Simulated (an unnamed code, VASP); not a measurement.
# Cross-check of HfS2 between VASP and the unnamed code

One calculation is typed for both programs; each brings its own data sets. How far apart do they land? The cell is taken from a series of runs on this material, whose earlier steps may have relaxed, scaled, displaced or heated it; both programs get it as it stands.

Main program and level: unnamed code; plane waves, with VASP 6.6.1 beside it; PBE.

**1. The structure**

The structure is trigonal, space group P-3m1 (No. 164). Conventional cell: a = 3.652 Å, b = 3.652 Å, c = 6.963 Å, α = 90.00°, β = 90.00°, γ = 120.00°. Nearest to Hf lie 6 S at 2.56 Å. Nearest to S lie 3 Hf at 2.56 Å. Farther neighbours and most contacts between anions are not listed.

As a file:

```cif
data_structure
_symmetry_space_group_name_H-M 'P 1'
_symmetry_Int_Tables_number 1
_cell_length_a 3.6525
_cell_length_b 3.6525
_cell_length_c 6.9628
_cell_angle_alpha 90.000
_cell_angle_beta 90.000
_cell_angle_gamma 120.000
_cell_volume 80.44
loop_
_atom_site_label
_atom_site_type_symbol
_atom_site_fract_x
_atom_site_fract_y
_atom_site_fract_z
_atom_site_occupancy
Hf1 Hf 0.00000 0.00000 0.00000 1
S2 S 0.66667 0.33333 0.79229 1
S3 S 0.33333 0.66667 0.20771 1
```

**2. VASP: zone-centre phonons, PBE**

Second derivatives magnify differences that forces hide, and they need a tight electronic threshold.

Lines of VASP's logs that name or quote its potential files are left out.

INCAR reads:

```
SYSTEM = HfS2
PREC = Accurate
ENCUT = 500
EDIFF = 1E-08
NELM = 120
ISMEAR = 0
SIGMA = 0.01
LREAL = .FALSE.
ALGO = Normal
GGA = PE
NBANDS = 17
LASPH = .TRUE.
LORBIT = 11
LWAVE = .FALSE.
LCHARG = .FALSE.
ISIF = 2
IBRION = 8
LEPSILON = .TRUE.
GGA_COMPAT = .FALSE.
EFERMI = MIDGAP
KPAR = 2
```

POSCAR reads:

```
HfS2
1.0
    3.6524700763      0.0000000000      0.0000000000
   -1.8262350382      3.1631318726      0.0000000000
    0.0000000000      0.0000000000      6.9627969193
Hf S
1 2
Direct
    0.0000000000      0.0000000000      0.0000000000
    0.6666666667      0.3333333333      0.7922865266
    0.3333333333      0.6666666667      0.2077134734
```

KPOINTS reads:

```
Automatic mesh
0
Gamma
9 9 4
0 0 0
```

Potentials, in the order of the species: Hf_pv and S (PBE family, release 64).

On the command line:

```console
$ mpirun -np 2 vasp_std
```

Numbers of over 12 decimals in the logs are rounded to 6 here.

The program printed:

```text
[banner, memory and clock lines left out]
running    2 mpi-ranks, on    1 nodes
 distrk:  each k-point on    1 cores,    2 groups
 distr:  one band on    1 cores,    1 groups

 POSCAR found type information on POSCAR HfS
 POSCAR found :  2 types and       3 ions
 LDA part: xc-table for (Slater+PW92), standard interpolation
 POSCAR, INCAR and KPOINTS ok, starting setup
 FFT: planning ... GRIDC
 FFT: planning ... GRID_SOFT
 FFT: planning ... GRID
 WAVECAR not read
 entering main loop
       N       E                     dE             d eps       ncg     rms          rms(c)
DAV:   1     0.970020598561E+02    0.97002E+02   -0.10559E+04  1462   0.109E+03
DAV:   2    -0.184348207735E+02   -0.11544E+03   -0.11206E+03  1934   0.236E+02
DAV:   3    -0.247340383533E+02   -0.62992E+01   -0.62776E+01  1994   0.492E+01
DAV:   4    -0.248243694901E+02   -0.90331E-01   -0.90273E-01  2025   0.673E+00
DAV:   5    -0.248266337823E+02   -0.22643E-02   -0.22640E-02  2071   0.987E-01    0.478E+01
DAV:   6    -0.230326218223E+02    0.17940E+01   -0.49450E+00  1694   0.107E+01    0.360E+01
DAV:   7    -0.230020009078E+02    0.30621E-01   -0.17914E+00  1954   0.769E+00    0.336E+00
DAV:   8    -0.229332876101E+02    0.68713E-01   -0.32949E-01  1754   0.320E+00    0.183E+00
DAV:   9    -0.229306909499E+02    0.25967E-02   -0.27373E-02  1982   0.103E+00    0.797E-01
DAV:  10    -0.229308330144E+02   -0.14206E-03   -0.34475E-03  1901   0.305E-01    0.349E-01
DAV:  11    -0.229309104772E+02   -0.77463E-04   -0.16157E-04  1799   0.893E-02    0.147E-01
DAV:  12    -0.229309202068E+02   -0.97296E-05   -0.35341E-05  1726   0.349E-02    0.423E-02
DAV:  13    -0.229309248852E+02   -0.46784E-05   -0.12619E-05  1670   0.210E-02    0.151E-02
DAV:  14    -0.229309253679E+02   -0.48265E-06   -0.16206E-06  1986   0.904E-03    0.691E-03
DAV:  15    -0.229309254502E+02   -0.82389E-07   -0.10576E-07  1938   0.198E-03    0.255E-03
DAV:  16    -0.229309255189E+02   -0.68673E-07   -0.60869E-08  1690   0.146E-03    0.188E-03
DAV:  17    -0.229309254849E+02    0.34009E-07   -0.53042E-09  1441   0.409E-04    0.137E-03
DAV:  18    -0.229309254835E+02    0.14466E-08   -0.13428E-09   921   0.220E-04
   1 F= -.22930925E+02 E0= -.22930925E+02  d E =0.000000E+00
 Linear response reoptimize wavefunctions to high precision
DAV:   1    -0.229309254907E+02   -0.72773E-08   -0.24155E-10  1194   0.109E-04
DAV:   2    -0.229309254907E+02    0.90949E-11   -0.27459E-11   900   0.367E-05
 Linear response G [H, r] |phi>, progress :
  Direction:   1
       N       E                     dE             d eps       ncg     rms
RMM:   1    -0.757684300060E+02   -0.75768E+02    0.12171E+03  1844   0.218E+02
RMM:   2    -0.877221416021E+02   -0.11954E+02   -0.64729E+01  2938   0.375E+01
RMM:   3    -0.879774606002E+02   -0.25532E+00   -0.48047E+00  3041   0.102E+01
RMM:   4    -0.879531778617E+02    0.24283E-01   -0.36079E-01  3194   0.289E+00
RMM:   5    -0.879514887427E+02    0.16891E-02   -0.48669E-02  3360   0.826E-01
RMM:   6    -0.879517814274E+02   -0.29268E-03   -0.27774E-03  3267   0.229E-01
RMM:   7    -0.879516819880E+02    0.99439E-04   -0.10380E-03  3336   0.686E-02
RMM:   8    -0.879516328066E+02    0.49181E-04   -0.23278E-04  3336   0.224E-02
RMM:   9    -0.879516277340E+02    0.50726E-05    0.37642E-04  3368   0.899E-03
RMM:  10    -0.879516085437E+02    0.19190E-04    0.51981E-04  3197   0.524E-03
RMM:  11    -0.879516775208E+02   -0.68977E-04   -0.46365E-04  3081   0.426E-03
RMM:  12    -0.879516132023E+02    0.64319E-04    0.93986E-05  2965   0.401E-03
RMM:  13    -0.879516870440E+02   -0.73842E-04   -0.35416E-04  2856   0.392E-03
RMM:  14    -0.879516799795E+02    0.70645E-05   -0.68341E-04  2772   0.390E-03
 Linear response G [H, r] |phi>, progress :
  Direction:   2
       N       E                     dE             d eps       ncg     rms
RMM:   1    -0.763198867328E+02   -0.76320E+02    0.11948E+03  1844   0.217E+02
RMM:   2    -0.898919709652E+02   -0.13572E+02   -0.64959E+01  2948   0.373E+01
RMM:   3    -0.902047186202E+02   -0.31275E+00   -0.43030E+00  3063   0.971E+00
RMM:   4    -0.901909097192E+02    0.13809E-01   -0.27725E-01  3166   0.255E+00
RMM:   5    -0.901910784930E+02   -0.16877E-03   -0.37783E-02  3328   0.737E-01
RMM:   6    -0.901911720255E+02   -0.93532E-04   -0.33169E-03  3238   0.206E-01
RMM:   7    -0.901911028150E+02    0.69210E-04    0.24417E-03  3306   0.579E-02
RMM:   8    -0.901911736456E+02   -0.70831E-04    0.89640E-04  3292   0.183E-02
RMM:   9    -0.901912076947E+02   -0.34049E-04   -0.34199E-04  3337   0.745E-03
RMM:  10    -0.901911866405E+02    0.21054E-04    0.41515E-04  3202   0.455E-03
RMM:  11    -0.901912407668E+02   -0.54126E-04    0.83034E-05  3066   0.380E-03
RMM:  12    -0.901911940278E+02    0.46739E-04    0.46334E-04  2965   0.363E-03
RMM:  13    -0.901911962890E+02   -0.22612E-05    0.42860E-04  2859   0.358E-03
RMM:  14    -0.901911973246E+02   -0.10356E-05    0.31470E-04  2758   0.356E-03
[...]
Linear response to external field, progress :
  Direction:   3
       N       E                     dE             d eps       ncg     rms          rms(c)
RMM:   1    -0.100567299808E+01   -0.10057E+01   -0.44878E+00  3202   0.531E+00
RMM:   2    -0.106725299981E+01   -0.61580E-01   -0.23204E-02  2568   0.879E-01    0.340E+00
[...]
force on displaced ion       1 direction 1 :  -3.315   0.000   0.000
 Born effective charge ion    1 direction 1 :   6.786   0.000   0.000
 Linear response progress:
  Degree of freedom:   2/  4
       N       E                     dE             d eps       ncg     rms          rms(c)
RMM:   1    -0.258454696840E+00   -0.25845E+00    0.36125E+00  1661   0.117E+01
RMM:   2    -0.261634942782E+00   -0.31802E-02   -0.37729E-02  2270   0.129E+00    0.427E-01
RMM:   3    -0.260393008158E+00    0.12419E-02   -0.21329E-03  2885   0.238E-01    0.213E-01
RMM:   4    -0.259750461737E+00    0.64255E-03   -0.23730E-04  3008   0.834E-02    0.144E-01
RMM:   5    -0.259159575693E+00    0.59089E-03   -0.21252E-04  2941   0.815E-02    0.204E-02
RMM:   6    -0.259182440830E+00   -0.22865E-04   -0.34080E-05  3102   0.212E-02    0.161E-02
RMM:   7    -0.259235444895E+00   -0.53004E-04   -0.36197E-06  2878   0.129E-02    0.103E-02
RMM:   8    -0.259226838750E+00    0.86061E-05    0.80392E-07  2866   0.530E-03    0.294E-03
RMM:   9    -0.259227551566E+00   -0.71282E-06    0.33819E-06  3164   0.223E-03    0.867E-04
RMM:  10    -0.259228935908E+00   -0.13843E-05    0.15395E-06  3173   0.962E-04    0.292E-04
RMM:  11    -0.259228801593E+00    0.13432E-06    0.13794E-06  3152   0.458E-04    0.263E-04
RMM:  12    -0.259228418147E+00    0.38345E-06    0.87454E-07  3380   0.264E-04    0.497E-05
RMM:  13    -0.259228487881E+00   -0.69734E-07    0.59898E-07  3326   0.153E-04    0.358E-05
RMM:  14    -0.259228478297E+00    0.95847E-08    0.57960E-07  3317   0.114E-04    0.147E-05
RMM:  15    -0.259228465046E+00    0.13250E-07    0.31403E-07  3352   0.977E-05    0.912E-06
RMM:  16    -0.259228466590E+00   -0.15431E-08    0.22408E-07  3487   0.877E-05    0.498E-06
RMM:  17    -0.259228471604E+00   -0.50147E-08    0.22243E-07  3081   0.835E-05    0.254E-06
RMM:  18    -0.259228472973E+00   -0.13688E-08   -0.10344E-07  2925   0.815E-05    0.130E-06
RMM:  19    -0.259228473973E+00   -0.10001E-08    0.31085E-07  2901   0.805E-05    0.656E-07
RMM:  20    -0.259228474062E+00   -0.89198E-10    0.16787E-07  2851   0.801E-05    0.479E-07
RMM:  21    -0.259228473265E+00    0.79719E-09    0.11016E-07  2774   0.799E-05    0.536E-07
RMM:  22    -0.259228476241E+00   -0.29759E-08    0.49163E-08  2734   0.798E-05    0.567E-07
 first order change of Fermi-energy   0.47603E-04
 force on displaced ion       1 direction 3 :   0.000  -0.000 -15.870
 Born effective charge ion    1 direction 3 :   0.000  -0.000   1.281
 Linear response progress:
  Degree of freedom:   3/  4
       N       E                     dE             d eps       ncg     rms          rms(c)
RMM:   1    -0.104476327771E+00   -0.10448E+00    0.22392E-02 13876   0.192E+00
RMM:   2    -0.104751725431E+00   -0.27540E-03   -0.27342E-03  9308   0.323E-01    0.459E-01
RMM:   3    -0.105221029396E+00   -0.46930E-03   -0.41358E-04  9669   0.105E-01    0.273E-01
RMM:   4    -0.106021685172E+00   -0.80066E-03   -0.35535E-04  9427   0.932E-02    0.262E-02
RMM:   5    -0.105837181345E+00    0.18450E-03   -0.26029E-05  9854   0.257E-02    0.146E-02
RMM:   6    -0.105826511416E+00    0.10670E-04   -0.22541E-06 10360   0.731E-03    0.705E-03
RMM:   7    -0.105865314598E+00   -0.38803E-04   -0.93745E-07  9629   0.422E-03    0.198E-03
RMM:   8    -0.105851566390E+00    0.13748E-04   -0.20566E-07  9521   0.159E-03    0.879E-04
RMM:   9    -0.105851964720E+00   -0.39833E-06   -0.11060E-07 10722   0.515E-04    0.106E-04
RMM:  10    -0.105852424671E+00   -0.45995E-06   -0.69641E-08 10539   0.195E-04    0.592E-05
RMM:  11    -0.105852296275E+00    0.12840E-06   -0.62826E-08 11406   0.125E-04    0.420E-05
RMM:  12    -0.105852381502E+00   -0.85226E-07   -0.21870E-07 11496   0.101E-04    0.381E-05
RMM:  13    -0.105852401075E+00   -0.19574E-07   -0.12111E-07 11832   0.900E-05    0.201E-05
RMM:  14    -0.105852402189E+00   -0.11138E-08   -0.16073E-07 11405   0.877E-05    0.867E-06
RMM:  15    -0.105852399882E+00    0.23072E-08   -0.15539E-07 10918   0.872E-05    0.366E-06
RMM:  16    -0.105852400168E+00   -0.28556E-09   -0.17566E-07  9832   0.868E-05    0.932E-07
RMM:  17    -0.105852400124E+00    0.43269E-10   -0.17316E-07  9604   0.867E-05    0.809E-07
RMM:  18    -0.105852400274E+00   -0.15000E-09   -0.17276E-07  9618   0.867E-05    0.618E-07
RMM:  19    -0.105852400428E+00   -0.15360E-09   -0.17412E-07  9660   0.867E-05    0.318E-07
RMM:  20    -0.105852400392E+00    0.36040E-10   -0.17430E-07  9715   0.866E-05    0.119E-07
RMM:  21    -0.105852400470E+00   -0.78399E-10   -0.17331E-07  9724   0.866E-05    0.649E-08
 first order change of Fermi-energy  -0.10602E+00
 force on displaced ion       2 direction 1 :  -4.495  -0.001  -0.001
 Born effective charge ion    2 direction 1 :  -3.421   0.000   0.000
 Linear response progress:
  Degree of freedom:   4/  4
       N       E                     dE             d eps       ncg     rms          rms(c)
RMM:   1    -0.129486911655E+00   -0.12949E+00    0.18369E-02  3600   0.189E+00
RMM:   2    -0.128029688933E+00    0.14572E-02   -0.25163E-03  2427   0.308E-01    0.550E-01
RMM:   3    -0.128171895576E+00   -0.14221E-03   -0.48637E-04  2483   0.945E-02    0.297E-01
RMM:   4    -0.128445659665E+00   -0.27376E-03   -0.16844E-04  2584   0.502E-02    0.629E-02
RMM:   5    -0.128432107476E+00    0.13552E-04   -0.74102E-06  2619   0.177E-02    0.144E-02
RMM:   6    -0.128401019945E+00    0.31088E-04   -0.25697E-06  2558   0.569E-03    0.709E-03
RMM:   7    -0.128396080095E+00    0.49398E-05   -0.75501E-07  2694   0.253E-03    0.168E-03
RMM:   8    -0.128404971958E+00   -0.88919E-05   -0.13603E-07  2589   0.110E-03    0.467E-04
RMM:   9    -0.128404560496E+00    0.41146E-06    0.72611E-08  2675   0.356E-04    0.248E-04
RMM:  10    -0.128403569490E+00    0.99101E-06    0.45962E-08  2555   0.254E-04    0.121E-04
RMM:  11    -0.128403858356E+00   -0.28887E-06    0.96738E-08  2747   0.130E-04    0.660E-05
RMM:  12    -0.128403975771E+00   -0.11742E-06    0.17069E-07  2861   0.104E-04    0.211E-05
RMM:  13    -0.128403893056E+00    0.82716E-07    0.15926E-07  2942   0.888E-05    0.959E-06
RMM:  14    -0.128403905712E+00   -0.12656E-07    0.65116E-08  3030   0.831E-05    0.498E-06
RMM:  15    -0.128403903903E+00    0.18085E-08    0.70185E-08  2809   0.820E-05    0.185E-06
 first order change of Fermi-energy   0.97999E-01
 force on displaced ion       2 direction 3 :   0.000   0.000  -9.788
 Born effective charge ion    2 direction 3 :   0.000   0.000  -0.641
 Born effective charges drift removed
 Linear response finished
```

(Part 1 of 2 ends here.)

[Lines on the potential files, build, host, timing and source positions are cut from VASP's logs without a mark.]

[Logs are printed without paths, hosts, clocks, repeated set-up lines and the standing remarks that a program may print on its own settings, such as how far it seeks lower states.]

[Hosts, paths, dates, database ids (printed as entryN), source tags and the programs' standing remarks are cut or masked in the printed files.]

[VASP runs that did not converge can be left out without a line of their own.]
